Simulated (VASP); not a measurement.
# VPt3 (Pm-3m) in VASP: single point with r2SCAN

Aim: the single point of VPt3 with r2SCAN.

Program: VASP 6.6.1. These are calculated values, not measurements. Logs are shortened: lines on timing, memory, paths and dates and some standing lists are left out, and cuts for length are marked.

### Step 1. The cell of the first run

Symmetry: Pm-3m, No. 221, cubic system. Conventional cell: a = 3.899 Å, b = 3.899 Å, c = 3.899 Å, α = 90.00°, β = 90.00°, γ = 90.00°. Within 3.6 Å of V (site symmetry m-3m) lie 12 Pt at 2.76 Å. Pt (site symmetry 4/mmm) has 4 V at 2.76 Å and 8 Pt at 2.76 Å within 3.6 Å.

### Step 2. Single point, r2SCAN, collinear spin

Contents of POSCAR:

```
VPt3
1.0
    3.8991078680      0.0000000000      0.0000000000
    0.0000000000      3.8991078680      0.0000000000
    0.0000000000      0.0000000000      3.8991078680
V Pt
1 3
Direct
    0.0000000000      0.0000000000      0.0000000000
    0.0000000000      0.5000000000      0.5000000000
    0.5000000000      0.0000000000      0.5000000000
    0.5000000000      0.5000000000      0.0000000000
```

Contents of INCAR.step1:

```
SYSTEM = VPt3
PREC = Accurate
ENCUT = 520
ISMEAR = 0
SIGMA = 0.1
LREAL = .FALSE.
LASPH = .TRUE.
NELM = 150
ISPIN = 2
MAGMOM = 1.87 -0.14 -0.14 -0.14
LMAXMIX = 4
NBANDS = 34
GGA = PE
ALGO = Normal
EDIFF = 1E-4
LWAVE = .TRUE.
LCHARG = .FALSE.
```

Contents of INCAR.step2:

```
SYSTEM = VPt3
PREC = Accurate
ENCUT = 520
EDIFF = 1E-7
ISMEAR = 0
SIGMA = 0.1
LREAL = .FALSE.
LASPH = .TRUE.
NELM = 150
ALGO = Normal
ISIF = 2
LWAVE = .FALSE.
LCHARG = .FALSE.
ISPIN = 2
MAGMOM = 1.87 -0.14 -0.14 -0.14
LORBIT = 11
LMAXMIX = 4
METAGGA = R2SCAN
LMIXTAU = .TRUE.
NBANDS = 34
ISTART = 1
```

Contents of KPOINTS:

```
regular mesh
0
G
  12 12 12
  0 0 0
```

Potentials or basis: VASP PAW PBE potentials, release 64 (V_sv, Pt).

The run is started by

```bash
$ cat potpaw_PBE.64/V_sv/POTCAR potpaw_PBE.64/Pt/POTCAR > POTCAR
$ cp INCAR.step1 INCAR
$ mpirun -np 1 vasp_std > vasp.out
$ cp INCAR.step2 INCAR
$ mpirun -np 1 vasp_std > vasp.out
```

OUTCAR:

```text
SYSTEM = VPt3
   PREC = Accurate
   ENCUT = 520
   EDIFF = 1E-7
   ISMEAR = 0
   LREAL = .FALSE.
   LASPH = .TRUE.
   NELM = 150
   ISIF = 2
   ISPIN = 2
   LORBIT = 11
   METAGGA = R2SCAN
   ISTART = 1

 ion  position               nearest neighbor table
   1  0.000  0.000  0.000-   2 2.76   3 2.76   4 2.76   2 2.76   3 2.76   2 2.76   4 2.76   2 2.76
                             3 2.76   4 2.76   3 2.76   4 2.76
   2  0.000  0.500  0.500-   1 2.76   3 2.76   4 2.76   1 2.76   4 2.76   1 2.76   3 2.76   1 2.76
                             3 2.76   4 2.76   4 2.76   3 2.76
   3  0.500  0.000  0.500-   1 2.76   2 2.76   4 2.76   1 2.76   4 2.76   2 2.76   4 2.76   4 2.76
                             1 2.76   2 2.76   1 2.76   2 2.76
   4  0.500  0.500  0.000-   1 2.76   2 2.76   3 2.76   2 2.76   3 2.76   1 2.76   3 2.76   3 2.76
                             1 2.76   2 2.76   2 2.76   1 2.76

  LATTYP: Found a simple cubic cell.
 ALAT       =     3.8991078680

  Lattice vectors:

 A1 = (   3.8991078680,   0.0000000000,   0.0000000000)
 A2 = (   0.0000000000,   3.8991078680,   0.0000000000)
 A3 = (   0.0000000000,   0.0000000000,   3.8991078680)

Analysis of symmetry for initial positions (statically):
=====================================================================
 Subroutine PRICEL returns:
 Original cell was already a primitive cell.

 Routine SETGRP: Setting up the symmetry group for a
 simple cubic supercell.

 Subroutine GETGRP returns: Found 48 space group operations
 (whereof 48 operations were pure point group operations)
 out of a pool of 48 trial point group operations.

The static configuration has the point symmetry O_h .

Analysis of symmetry for dynamics (positions and initial velocities):
=====================================================================
 Subroutine PRICEL returns:
 Original cell was already a primitive cell.

 Routine SETGRP: Setting up the symmetry group for a
 simple cubic supercell.

 Subroutine GETGRP returns: Found 48 space group operations
 (whereof 48 operations were pure point group operations)
 out of a pool of 48 trial point group operations.

The dynamic configuration has the point symmetry O_h .

Analysis of structural, dynamic, and magnetic symmetry:
=====================================================================
 Subroutine PRICEL returns:
 Original cell was already a primitive cell.

 Routine SETGRP: Setting up the symmetry group for a
 simple cubic supercell.

 Subroutine GETGRP returns: Found 48 space group operations
 (whereof 48 operations were pure point group operations)
 out of a pool of 48 trial point group operations.

The overall configuration has the point symmetry O_h .

 Subroutine INISYM returns: Found 48 space group operations
 (whereof 48 operations are pure point group operations),
 and found     1 'primitive' translations

----------------------------------------------------------------------------------------

                                     Primitive cell

  volume of cell :      59.2783

  direct lattice vectors                    reciprocal lattice vectors
     3.899107868  0.000000000  0.000000000     0.256468924  0.000000000  0.000000000
     0.000000000  3.899107868  0.000000000     0.000000000  0.256468924  0.000000000
     0.000000000  0.000000000  3.899107868     0.000000000  0.000000000  0.256468924

  length of vectors
     3.899107868  3.899107868  3.899107868     0.256468924  0.256468924  0.256468924

  position of ions in fractional coordinates (direct lattice)
     0.000000000  0.000000000  0.000000000
     0.000000000  0.500000000  0.500000000
     0.500000000  0.000000000  0.500000000
     0.500000000  0.500000000  0.000000000

  ion indices of the primitive-cell ions
   primitive index   ion index
                 1           1
                 2           2
                 3           3
                 4           4

----------------------------------------------------------------------------------------

 KPOINTS: regular mesh

Automatic generation of k-mesh.
 Grid dimensions read from file:
 generate k-points for:   12   12   12

 Generating k-lattice:

  Cartesian coordinates                     Fractional coordinates (reciprocal lattice)
     0.021372410  0.000000000  0.000000000     0.083333333  0.000000000  0.000000000
     0.000000000  0.021372410  0.000000000     0.000000000  0.083333333  0.000000000
     0.000000000  0.000000000  0.021372410     0.000000000  0.000000000  0.083333333

  Length of vectors
     0.021372410  0.021372410  0.021372410

  Shift w.r.t. Gamma in fractional coordinates (k-lattice)
     0.000000000  0.000000000  0.000000000

 Subroutine IBZKPT returns following result:
 ===========================================

 Found     84 irreducible k-points:

 Following reciprocal coordinates:
            Coordinates               Weight
  0.000000  0.000000  0.000000      1.000000
  0.083333  0.000000  0.000000      6.000000
  0.166667  0.000000  0.000000      6.000000
  0.250000  0.000000  0.000000      6.000000
  0.333333  0.000000  0.000000      6.000000
  0.416667  0.000000  0.000000      6.000000
[... 16 lines left out ...]
  0.333333  0.333333  0.000000     12.000000
  0.416667  0.333333  0.000000     24.000000
 [... further k-points ...]
   k-points           NKPTS =     84   k-points in BZ     NKDIM =     84   number of bands    NBANDS=     34
   number of dos      NEDOS =    301   number of ions     NIONS =      4
   total plane-waves  NPLWV =  27000
   dimension x,y,z NGX =    30 NGY =   30 NGZ =   30
   dimension x,y,z NGXF=    60 NGYF=   60 NGZF=   60
   ions per type =               1   3
   NGX,Y,Z   is equivalent  to a cutoff of  12.79, 12.79, 12.79 a.u.
   NGXF,Y,Z  is equivalent  to a cutoff of  25.58, 25.58, 25.58 a.u.
 SYSTEM =  VPt3
   PREC   = accura    normal or accurate (medium, high low for compatibility)
   ISTART =      1    job   : 0-new  1-cont  2-samecut
   ICHARG =      0    charge: 1-file 2-atom 10-const
   ISPIN  =      2    spin polarized calculation?
   LNONCOLLINEAR =      F non collinear calculations
   LSORBIT =      F    spin-orbit coupling
   LASPH  =      T    aspherical Exc in radial PAW
   ENCUT  =  520.0 eV  38.22 Ry    6.18 a.u.   7.25  7.25  7.25*2*pi/ulx,y,z
   NELM   =    150;   NELMIN=  2; NELMDL=  0     # of ELM steps
   EDIFF  = 0.1E-06   stopping-criterion for ELM
   LREAL  =      F    real-space projection
   EDIFFG = 0.1E-05   stopping-criterion for IOM
   NSW    =      0    number of steps for IOM
   IBRION =     -1    ionic relax: 0-MD 1-quasi-New 2-CG
   NFREE  =      0    steps in history (QN), initial steepest desc. (CG)
   ISIF   =      2    stress and relaxation
   ISYM   =      2    0-nonsym 1-usesym 2-fastsym
   POTIM  = 0.5000    time-step for ionic-motion
   TEBEG  =    0.0;   TEEND  =   0.0 temperature during run
   PSTRESS=    0.0 pullay stress
   NELECT =      43.0000    total number of electrons
   NUPDOWN=      -1.0000    fix difference up-down
   EMIN   =  10.00;   EMAX   =-10.00  energy-range for DOS
   EFERMI =   0.00;   METHOD = LEGACY
   ISMEAR =     0;   SIGMA  =   0.10  broadening in eV -4-tet -1-fermi 0-gaus
   EFERMI_NEDOS =   21; number of points for ismear=-14 and -15
   IALGO  =     38    algorithm
   IMIX   =      4    mixing-type and parameters
     AMIX     =   0.40;   BMIX     =  1.00
     AMIX_MAG =   1.60;   BMIX_MAG =  1.00
  volume/ion in A,a.u.               =      14.82       100.01
  Fermi-wavevector in a.u.,A,eV,Ry     =   1.470954  2.779700 29.438999  2.163705
  Thomas-Fermi vector in A             =   2.586148
   LORBIT       =     11    0 simple, 1 ext, 2 COOP (PROOUT), +10 PAW based schemes
   METAGGA = R2SCAN    functional components
   LHFCALC =     F    Hartree Fock is set to
   AEXX    =    0.0000 exact exchange contribution
   IVDW    =     0    specifies the selected vdW correction
   LEPSILON=     F    determine dielectric tensor
   LRPA    =     F    only Hartree local field effects (RPA)
 spin polarized calculation
 Gauss-broadening in eV      SIGMA  =   0.10
  energy-cutoff  :      520.00
  volume of cell :       59.28
 maximum number of plane-waves:      1628
 NGX is ok and might be reduce to    30
   NGX = 15   NGY = 15   NGZ = 15

 number of electron      43.0000013 magnetization       1.4149063

 Free energy of the ion-electron system (eV)
  ---------------------------------------------------
  ext. energy  EPLUGINS =         0.00000000
  ---------------------------------------------------
  free energy    TOTEN  =      -170.74661834 eV

  energy without entropy =     -170.72663750  energy(sigma->0) =     -170.73662792

 E-fermi :  10.9674     XC(G=0): -14.4301

 val. band max:       10.9647134376   @ k =   0.3333   0.0000   0.0000
 cond. band min:      10.9699335361   @ k =   0.5000   0.1667   0.1667
 fundamental gap:      0.0052200984
 Fermi energy:        10.9674124941

 spin component 1

 k-point     1 :       0.0000    0.0000    0.0000
  band No.  band energies     occupation
      1     -57.1209      1.00000
      2     -29.8552      1.00000
      3     -29.8552      1.00000
      4     -29.8552      1.00000
      5       0.7147      1.00000
      6       3.6134      1.00000
[... 853 lines left out ...]
     32      22.8782      0.00000
     33      23.4083      0.00000

 [... further k-points ...]

 spin component 2

 k-point     1 :       0.0000    0.0000    0.0000
  band No.  band energies     occupation
      1     -54.9447      1.00000
      2     -27.6636      1.00000
      3     -27.6636      1.00000
      4     -27.6636      1.00000
      5       0.7778      1.00000
      6       3.6145      1.00000
[... 853 lines left out ...]
     32      23.1232      0.00000
     33      23.6876      0.00000

 [... further k-points ...]

 [bands above 33 left out]

------------------------ aborting loop because EDIFF is reached ----------------------------------------

  FORCE on cell =-STRESS in cart. coord.  units (eV):
  Direction    XX          YY          ZZ          XY          YZ          ZX
  --------------------------------------------------------------------------------------
  -------------------------------------------------------------------------------------
  Total        0.2190475      0.2190475      0.2190475      0.0000000      0.0000000     -0.0000000
  in kB        5.9204277      5.9204277      5.9204277      0.0000000      0.0000000     -0.0000000
  external PRESSURE =       5.9204277 kB  Pullay stress =       0.0000000 kB

 VOLUME and BASIS-vectors are now :
 -----------------------------------------------------------------------------
  energy-cutoff  :      520.00
  volume of cell :       59.28
      direct lattice vectors                 reciprocal lattice vectors
     3.899107868  0.000000000  0.000000000     0.256468924  0.000000000  0.000000000
     0.000000000  3.899107868  0.000000000     0.000000000  0.256468924  0.000000000
     0.000000000  0.000000000  3.899107868     0.000000000  0.000000000  0.256468924

 POSITION                                       TOTAL-FORCE (eV/Angst)
 -----------------------------------------------------------------------------------
      0.00000      0.00000      0.00000         0.000000      0.000000      0.000000
      0.00000      1.94955      1.94955         0.000000      0.000000      0.000000
      1.94955      0.00000      1.94955         0.000000      0.000000      0.000000
      1.94955      1.94955      0.00000         0.000000      0.000000      0.000000
 -----------------------------------------------------------------------------------
    total drift:                               -0.000000      0.000000     -0.000000

  FREE ENERGIE OF THE ION-ELECTRON SYSTEM (eV)
  ---------------------------------------------------
  free  energy   TOTEN  =      -170.7466183421 eV

  energy  without entropy=     -170.7266374965  energy(sigma->0) =     -170.73662792

 total charge

# of ion       s       p       d       tot
------------------------------------------
    1        2.245   6.175   2.918  11.338
    2        0.695   0.660   8.048   9.404
    3        0.695   0.660   8.048   9.404
    4        0.695   0.660   8.048   9.404
--------------------------------------------------
tot          4.329   8.156  27.063  39.549

 magnetization (x)

# of ion       s       p       d       tot
------------------------------------------
    1        0.023   0.022   1.680   1.725
    2       -0.012  -0.002  -0.134  -0.148
    3       -0.012  -0.002  -0.134  -0.148
    4       -0.012  -0.002  -0.134  -0.148
--------------------------------------------------
tot         -0.014   0.016   1.280   1.281
```

Wall time 30 min (1 thread of Oxide Virtual Turin-like, shared host); peak memory 0.34 GiB.

What came out:

```yaml
Free_energy: -170.7466 eV
Pressure: 0.6 GPa
Net_moment: 1.41 μB per cell
Site_moments: V +1.73; Pt -0.15 μB
Valence_electrons_inside_the_program's_atomic_spheres: V 11.34; Pt 9.40
```

Caveat: the PAW data sets were made with another functional, which shifts forces and pressure a little; spin-orbit coupling is left out, which moves the levels of the heavy elements.
